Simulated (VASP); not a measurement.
# What spin-orbit coupling changes in LaN, part 3 of 4

Aim: run bands, DOS and a relaxation of LaN twice, without and with spin-orbit coupling. All runs use r2SCAN. The start is a computed cell from the Materials Project.

VASP 6.6.1, plane waves and PAW; the level of theory is named at each step.

So far, gap on the k-mesh (eV): step 2 (reference run) 1.47; step 5 (density of states (r2SCAN)) 1.47.

### 6. Total and projected DOS (r2SCAN + SOC)

This step: r2SCAN, spin-orbit coupling; plane waves and PAW (La, N) (VASP 6.6.1).

Here the states are counted by energy and projected on the atoms.

INCAR reads:

```
SYSTEM = LaN
PREC = Accurate
ENCUT = 520
EDIFF = 1E-06
NELM = 100
ISMEAR = -5
SIGMA = 0.05
LREAL = .FALSE.
ALGO = Normal
METAGGA = R2SCAN
LASPH = .TRUE.
LNONCOLLINEAR = .TRUE.
MAGMOM = 0 0 0 0 0 0 0 0 0 0 0 0
NBANDS = 44
GGA_COMPAT = .FALSE.
LSORBIT = .TRUE.
LMAXMIX = 6
LORBIT = 11
LWAVE = .FALSE.
LCHARG = .FALSE.
KPAR = 4
NEDOS = 2001
```

POSCAR reads:

```
LaN
1.0
    4.1362225310      0.0000000000      0.0000000000
   -2.0681112655      3.5820737876      0.0000000000
    0.0000000000      0.0000000000      5.9225931000
La N
2 2
Direct
    0.3333333300      0.6666666700      0.9975476600
    0.6666666700      0.3333333300      0.4975476600
    0.3333333300      0.6666666700      0.4124523400
    0.6666666700      0.3333333300      0.9124523400
```

KPOINTS reads:

```
Automatic mesh
0
Gamma
6 6 4
0 0 0
```

PAW data sets: La and N (PBE family, release 64).

On the command line:

```bash
$ mpirun -np 4 vasp_ncl
```

The program printed:

```text
[... set-up lines as in an earlier step ...]
 entering main loop
       N       E                     dE             d eps       ncg     rms          rms(c)
DAV:   1     0.395217869892E+03    0.39522E+03   -0.11429E+04  2480   0.212E+03
DAV:   2     0.518781023935E+02   -0.34334E+03   -0.32790E+03  3520   0.412E+02
DAV:   3    -0.700114300462E+02   -0.12189E+03   -0.11607E+03  4160   0.254E+02
DAV:   4    -0.986207723904E+02   -0.28609E+02   -0.27457E+02  4636   0.129E+02
[... 1 cycle as in an earlier step ...]
DAV:   6    -0.837037290096E+02    0.17575E+02   -0.36589E+01  4280   0.444E+01    0.539E+00
DAV:   7    -0.845069154358E+02   -0.80319E+00   -0.44239E+00  4384   0.255E+01    0.386E+00
DAV:   8    -0.845604255926E+02   -0.53510E-01   -0.10369E+00  4512   0.981E+00    0.139E+00
DAV:   9    -0.845345359671E+02    0.25890E-01   -0.31789E-01  4544   0.420E+00    0.467E-01
DAV:  10    -0.845359065338E+02   -0.13706E-02   -0.24518E-02  4496   0.198E+00    0.239E-01
DAV:  11    -0.845373495675E+02   -0.14430E-02   -0.60510E-03  4616   0.651E-01    0.197E-01
DAV:  12    -0.845366691813E+02    0.68039E-03   -0.65987E-03  4592   0.594E-01    0.397E-02
DAV:  13    -0.845367241726E+02   -0.54991E-04   -0.56677E-04  4392   0.286E-01    0.209E-02
DAV:  14    -0.845367389413E+02   -0.14769E-04   -0.96105E-05  4872   0.101E-01    0.137E-02
DAV:  15    -0.845367366917E+02    0.22496E-05   -0.18885E-05  4560   0.435E-02    0.425E-03
DAV:  16    -0.845367367117E+02   -0.19964E-07   -0.87361E-06  3848   0.253E-02
   1 F= -.84536737E+02 E0= -.84536737E+02  d E =0.000000E+00  mag=     0.0000     0.0000     0.0000
```

The job ended after 3.2 min (4 MPI ranks of Intel Xeon 6975P-C (Granite Rapids), shared host; peak memory 2.2 GiB).

Parts of OUTCAR (step 6):

```text
   NELECT =      32.0000    total number of electrons

 E-fermi :   6.3092

  Total       -0.0752381     -0.0752381     -0.1253003      0.0000000      0.0000000     -0.0000000
  in kB       -1.3737200     -1.3737200     -2.2877709      0.0000000      0.0000000     -0.0000000
  external PRESSURE =      -1.6784036 kB  Pullay stress =       0.0000000 kB

 POSITION                                       TOTAL-FORCE (eV/Angst)
 -----------------------------------------------------------------------------------
     -0.00000      2.38805      5.90807        -0.000000      0.000000     -0.017643
      2.06811      1.19402      2.94677         0.000000     -0.000000     -0.017643
     -0.00000      2.38805      2.44279         0.000000      0.000000      0.017643
      2.06811      1.19402      5.40408        -0.000000     -0.000000      0.017643
 -----------------------------------------------------------------------------------
    total drift:                               -0.000031      0.000018      0.004398

  FREE ENERGIE OF THE ION-ELECTRON SYSTEM (eV)
  ---------------------------------------------------
  free  energy   TOTEN  =       -84.5367367117 eV

  energy  without entropy=      -84.5367367117  energy(sigma->0) =      -84.53673671

 magnetization (x)
# of ion       s       p       d       f       tot
--------------------------------------------------
    1        0.000  -0.000   0.000  -0.000  -0.000
    2       -0.000   0.000  -0.000   0.000   0.000
    3        0.000   0.000   0.000   0.000   0.000
    4        0.000  -0.000   0.000   0.000  -0.000
--------------------------------------------------
tot          0.000   0.000   0.000  -0.000   0.000

 magnetization (y)
# of ion       s       p       d       f       tot
--------------------------------------------------
    1        0.000   0.000   0.000   0.000   0.000
    2        0.000   0.000   0.000   0.000   0.000
    3        0.000   0.000   0.000   0.000   0.000
    4        0.000   0.000   0.000   0.000   0.000
--------------------------------------------------
tot          0.000   0.000   0.000   0.000   0.000

 magnetization (z)
# of ion       s       p       d       f       tot
--------------------------------------------------
    1       -0.000  -0.000   0.000  -0.000  -0.000
    2       -0.000   0.000   0.000  -0.000   0.000
    3        0.000  -0.000   0.000   0.000  -0.000
    4        0.000  -0.000   0.000   0.000  -0.000
--------------------------------------------------
tot          0.000  -0.000   0.000  -0.000  -0.000

[... 18 parts as in an earlier step ...]

[... 1 further part left out ...]
```

Numbers from this step:

```
SCF cycles                     : 16
bands                          : 44
irreducible k-points           : 28
free energy (TOTEN)            : -84.5367 eV
Fermi energy                   : 6.309 eV
pressure                       : -0.1678 GPa
gap on the k-mesh              : 1.455 eV
least direct gap on the k-mesh : 1.816 eV
```

On-site spin-orbit energy by atom:

```csv
atom,on-site spin-orbit energy (eV)
La1,-0.556
La2,-0.556
N3,0.000
N4,0.000
```

The density of states has structure finer than the step of the table below, so its rows give means over 0.5 eV, whole bins alone (the curve runs from -12.0 to 3.28 eV). Peaks (eV: height): total -10.95: 4.74, -2.42: 8.74, -1.46: 11.1, 2.56: 6.45; N p -2.42: 2.94, -1.46: 4.46, 2.56: 0.606; La d -2.42: 1.16, -1.46: 1.36, 2.56: 1.28; La f -1.46: 0.398, 2.56: 1.29; La p -10.95: 1.55, -1.04: 0.352.

States under -12.0 eV and over 3.3 eV are left out. Density of states against energy, zero at the valence-band top; means over each step; values in states/eV/cell:

```csv
energy (eV),total,N p,La d,La f,La p,La s,N s
-11.5,3.10,0.00650,0.0759,0.0213,0.808,0.0248,1.51
-11.0,3.65,0.00709,0.0997,0.0202,1.15,0.0160,1.67
-10.5,0.210,3.1e-4,0.00595,0.00100,0.0738,5.1e-4,0.0935
-10.0,0,0,0,0,0,0,0
-9.5,0,0,0,0,0,0,0
-9.0,0,0,0,0,0,0,0
-8.5,0,0,0,0,0,0,0
-8.0,0,0,0,0,0,0,0
-7.5,0,0,0,0,0,0,0
-7.0,0,0,0,0,0,0,0
-6.5,0,0,0,0,0,0,0
-6.0,0,0,0,0,0,0,0
-5.5,0,0,0,0,0,0,0
-5.0,0,0,0,0,0,0,0
-4.5,0,0,0,0,0,0,0
-4.0,0,0,0,0,0,0,0
-3.5,0,0,0,0,0,0,0
-3.0,0,0,0,0,0,0,0
-2.5,3.92,1.33,0.526,0.0662,0.0509,0.0919,0.00452
-2.0,5.30,1.94,0.703,0.123,0.110,0.0873,0.00386
-1.5,7.57,3.05,0.922,0.260,0.223,0.0636,0.00636
-1.0,5.12,2.15,0.502,0.159,0.279,0.0266,0.00611
-0.5,1.92,0.837,0.152,0.0481,0.158,0.00273,0.00110
0.0,0.214,0.0942,0.0101,0.00401,0.0222,3.0e-5,9.6e-5
0.5,0,0,0,0,0,0,0
1.0,0,0,0,0,0,0,0
1.5,0.0104,3.3e-4,3.0e-4,0.00199,5.1e-5,5.6e-4,4.3e-4
2.0,1.39,0.0968,0.339,0.175,0.0177,0.0123,0.0101
2.5,4.38,0.370,0.886,0.872,0.0776,0.0191,0.0159
3.0,3.17,0.182,0.679,0.854,0.0437,0.0233,0.0159
```

The gap on this mesh is 1.46 eV. In the top eV of the valence band the largest shares in the PAW spheres are N p 43 %, La d 8 % and La p 8 %; in the lowest eV of the conduction band, La d 23 %, La f 15 % and N p 7 %. The rest lies in smaller channels or between the spheres.

### 7. Full relaxation (r2SCAN)

This step: r2SCAN; plane waves and PAW (La, N) (VASP 6.6.1).

Last, the cell itself: ISIF = 3 frees volume, shape and positions, first without the coupling.

INCAR reads:

```
SYSTEM = LaN
PREC = Accurate
ENCUT = 520
EDIFF = 1E-06
NELM = 100
ISMEAR = -1
SIGMA = 0.05
LREAL = .FALSE.
ALGO = Normal
METAGGA = R2SCAN
LASPH = .TRUE.
NBANDS = 22
LORBIT = 11
LWAVE = .FALSE.
LCHARG = .FALSE.
KPAR = 4
IBRION = 2
NSW = 60
ISIF = 3
EDIFFG = -0.01
```

POSCAR is that of step 6.

KPOINTS is that of step 6.

On the command line:

```bash
$ mpirun -np 4 vasp_std
```

The program printed:

```text
[... set-up lines as in an earlier step ...]
 entering main loop
       N       E                     dE             d eps       ncg     rms          rms(c)
[... 16 cycles as in an earlier step ...]
   1 F= -.83983719E+02 E0= -.83983719E+02  d E =-.839837E+02
 curvature:   0.00 expect dE= 0.000E+00 dE for cont linesearch  0.000E+00
 trial: gam= 0.00000 g(F)=  0.865E-04 g(S)=  0.125E-03 ort = 0.000E+00 (trialstep = 0.100E+01)
 search vector abs. value=  0.211E-03
 bond charge predicted
       N       E                     dE             d eps       ncg     rms          rms(c)
DAV:   1    -0.839841963905E+02   -0.47740E-03   -0.31214E-02  1632   0.219E+00    0.122E-01
DAV:   2    -0.839839376832E+02    0.25871E-03   -0.17383E-03  1628   0.347E-01    0.505E-02
DAV:   3    -0.839838623487E+02    0.75335E-04   -0.22674E-04  1656   0.196E-01    0.165E-02
DAV:   4    -0.839838622614E+02    0.87249E-07   -0.51774E-05  1848   0.667E-02    0.746E-03
DAV:   5    -0.839838656562E+02   -0.33948E-05   -0.95632E-06  1432   0.260E-02    0.394E-03
DAV:   6    -0.839838670389E+02   -0.13827E-05   -0.87689E-07   822   0.136E-02    0.163E-03
DAV:   7    -0.839838679248E+02   -0.88593E-06   -0.92863E-07   848   0.161E-02
   2 F= -.83983868E+02 E0= -.83983868E+02  d E =-.149005E-03
[... from here on, the cycles between the ionic steps are left out ...]
   3 F= -.83983898E+02 E0= -.83983898E+02  d E =-.178650E-03
   4 F= -.83983966E+02 E0= -.83983966E+02  d E =-.684783E-04
   5 F= -.83984159E+02 E0= -.83984159E+02  d E =-.261472E-03
   6 F= -.83984491E+02 E0= -.83984491E+02  d E =-.593019E-03
   7 F= -.83985061E+02 E0= -.83985061E+02  d E =-.116363E-02
   8 F= -.83984875E+02 E0= -.83984875E+02  d E =-.977717E-03
   9 F= -.83985034E+02 E0= -.83985034E+02  d E =-.113638E-02
  10 F= -.83985020E+02 E0= -.83985020E+02  d E =0.139740E-04
 trial-energy change:    0.000014  1 .order    0.000016   -0.000161    0.000193
 step:   0.4961(harm=  0.4961)  dis= 0.00027  next Energy=   -83.985071 (dE=-0.367E-04)
 bond charge predicted
       N       E                     dE             d eps       ncg     rms          rms(c)
DAV:   1    -0.839852994749E+02   -0.27921E-03   -0.11089E-02  1460   0.102E+00    0.967E-02
DAV:   2    -0.839851152768E+02    0.18420E-03   -0.80619E-04  1574   0.247E-01    0.381E-02
DAV:   3    -0.839850668917E+02    0.48385E-04   -0.13317E-04  1520   0.150E-01    0.111E-02
DAV:   4    -0.839850667290E+02    0.16272E-06   -0.33053E-05  1752   0.516E-02    0.487E-03
DAV:   5    -0.839850680779E+02   -0.13490E-05   -0.35838E-06  1170   0.180E-02    0.256E-03
DAV:   6    -0.839850697557E+02   -0.16778E-05   -0.42641E-07   660   0.123E-02    0.122E-03
DAV:   7    -0.839850709658E+02   -0.12101E-05   -0.35945E-07   600   0.114E-02    0.310E-04
DAV:   8    -0.839850710102E+02   -0.44349E-07   -0.29257E-07   534   0.115E-02
  11 F= -.83985071E+02 E0= -.83985071E+02  d E =-.370618E-04
 curvature:  -0.33 expect dE=-0.132E-06 dE for cont linesearch -0.191E-08
 trial: gam=-0.00370 g(F)=  0.150E-06 g(S)=  0.252E-06 ort = 0.107E-05 (trialstep = 0.971E+00)
 search vector abs. value=  0.397E-06
 reached required accuracy - stopping structural energy minimisation
```

Wall time 3 min (4 MPI ranks); peak memory 0.99 GiB.

OUTCAR, selected parts (step 7):

```text
   NELECT =      32.0000    total number of electrons

 E-fermi :   7.1031

 k-point     1 :       0.0000    0.0000    0.0000
  band No.  band energies     occupation
    ...
     12       3.8906      2.00000
     13       4.5545      2.00000
     14       4.5545      2.00000
     15       4.8693      2.00000
     16       5.8883      2.00000
     17       7.8247      0.00000
     18       9.4628      0.00000
     19       9.4628      0.00000
     20       9.9954      0.00000
     21       9.9973      0.00000
    ...

  Total        0.0021652      0.0021652     -0.0033991      0.0000000      0.0000000      0.0000000
  in kB        0.0396936      0.0396936     -0.0623140      0.0000000      0.0000000      0.0000000
  external PRESSURE =       0.0056911 kB  Pullay stress =       0.0000000 kB

 POSITION                                       TOTAL-FORCE (eV/Angst)
 -----------------------------------------------------------------------------------
     -0.00000      2.39867      5.81355         0.000000     -0.000000      0.000882
      2.07731      1.19934      2.89032        -0.000000     -0.000000      0.000882
     -0.00000      2.39867      2.42998        -0.000000      0.000000     -0.000882
      2.07731      1.19934      5.35321        -0.000000     -0.000000     -0.000882
 -----------------------------------------------------------------------------------
    total drift:                               -0.000031      0.000018      0.005209

  FREE ENERGIE OF THE ION-ELECTRON SYSTEM (eV)
  ---------------------------------------------------
  free  energy   TOTEN  =       -83.9850710102 eV

  energy  without entropy=      -83.9850709980  energy(sigma->0) =      -83.98507100

 reached required accuracy - stopping structural energy minimisation

[... 8 parts as in an earlier step ...]

[... 9 further parts left out ...]
```

The run keeps the 12 symmetry operations of its start, so it cannot find a distortion of lower symmetry.

The steps of the relaxation:

```csv
step,energy less that of the first step (eV),largest force (eV/Å),pressure (GPa),volume (Å³)
1,0.0000,0.0212,-0.08,87.75
2,-0.0001,0.0223,0.06,87.61
3,-0.0002,0.0234,0.17,87.49
4,-0.0002,0.0222,0.17,87.49
5,-0.0004,0.0190,0.17,87.47
6,-0.0008,0.0155,0.16,87.43
7,-0.0013,0.0070,0.17,87.36
8,-0.0012,0.0071,0.09,87.20
9,-0.0013,0.0020,0.12,87.29
10,-0.0013,0.0023,-0.14,87.52
11,-0.0014,0.0009,0.00,87.40
```

```csv
"conventional cell, symmetrised",before,after,change
a (Å),4.136,4.155,+0.4 %
b (Å),4.136,4.155,+0.4 %
c (Å),5.923,5.846,-1.3 %
volume (Å³/atom),21.94,21.85,-0.4 %
```

The atoms that moved most (Å, as changes of fractional coordinates times the final cell):

```csv
atom,dx,dy,dz,length
N3,0.000,0.000,0.019,0.019
La1,0.000,0.000,-0.019,0.019
La2,0.000,0.000,-0.019,0.019
N4,0.000,0.000,0.019,0.019
```

Final coordinates:

```cif
data_structure
_symmetry_space_group_name_H-M 'P 1'
_symmetry_Int_Tables_number 1
_cell_length_a 4.1546
_cell_length_b 4.1546
_cell_length_c 5.8465
_cell_angle_alpha 90.000
_cell_angle_beta 90.000
_cell_angle_gamma 120.000
_cell_volume 87.40
loop_
_atom_site_label
_atom_site_type_symbol
_atom_site_fract_x
_atom_site_fract_y
_atom_site_fract_z
_atom_site_occupancy
La1 La 0.33333 0.66667 0.99437 1
La2 La 0.66667 0.33333 0.49437 1
N3 N 0.33333 0.66667 0.41563 1
N4 N 0.66667 0.33333 0.91563 1
```

Numbers from this step:

```
bands                           : 22
irreducible k-points            : 21
free energy (TOTEN)             : -83.9851 eV
Fermi energy                    : 7.103 eV
pressure                        : 5.69e-4 GPa
SCF cycles over all ionic steps : 88
gap on the k-mesh               : 1.483 eV
least direct gap on the k-mesh  : 1.772 eV
```

It ends with a largest force of 0.001 eV/Å and a pressure of 0.00 GPa.

(Part 3 of 4 ends here.)

[Lines on the potential files, build, host, timing and source positions are cut from VASP's logs without a mark.]

[Logs are printed without paths, hosts, clocks, repeated set-up lines and the standing remarks that a program may print on its own settings, such as how far it seeks lower states.]

[Hosts, paths, dates, database ids (printed as entryN), source tags and the programs' standing remarks are cut or masked in the printed files.]

[A measured line is paired with the nearest computed mode of its activity, which favours agreement.]

[In band tables of VASP the shares of atoms and orbitals are scaled to a sum of 1 inside the atoms' spheres.]
